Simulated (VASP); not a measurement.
Crystal: YSb.

```xyz
2
Lattice="0.0000 3.0591 3.0591 3.0591 0.0000 3.0591 3.0591 3.0591 0.0000" Properties=species:S:1:pos:R:3 pbc="T T T"
Y     3.0591    3.0591    3.0591
Sb    0.0000    0.0000    0.0000
```

Base run:

* Program: VASP 6.6.1
* Functional: PBEsol
* Potentials or basis: VASP PAW PBE potentials, release 64 (Y_sv, Sb)
* Cutoff: 520 eV
* k mesh: 10 × 10 × 10
* Occupations: methfessel-paxton, width 0.1 eV
* Spin: no spin polarisation

Its results: pressure 0.0 GPa.

**Question.** The run is repeated on the same cell with these changes: functional from PBEsol to r2SCAN. What comes out?

**Answer.** Pressure 3.2 GPa.

Caveats: the PAW data sets were made with another functional, which shifts forces and pressure a little.

Run times: of two timed runs behind this (inputs of 2 atoms), the shorter took 19 s of wall time and the longer 71 s, on 4 MPI ranks of Intel Xeon Platinum 8488C (Sapphire Rapids). The hosts were shared with other jobs, which can slow a run.
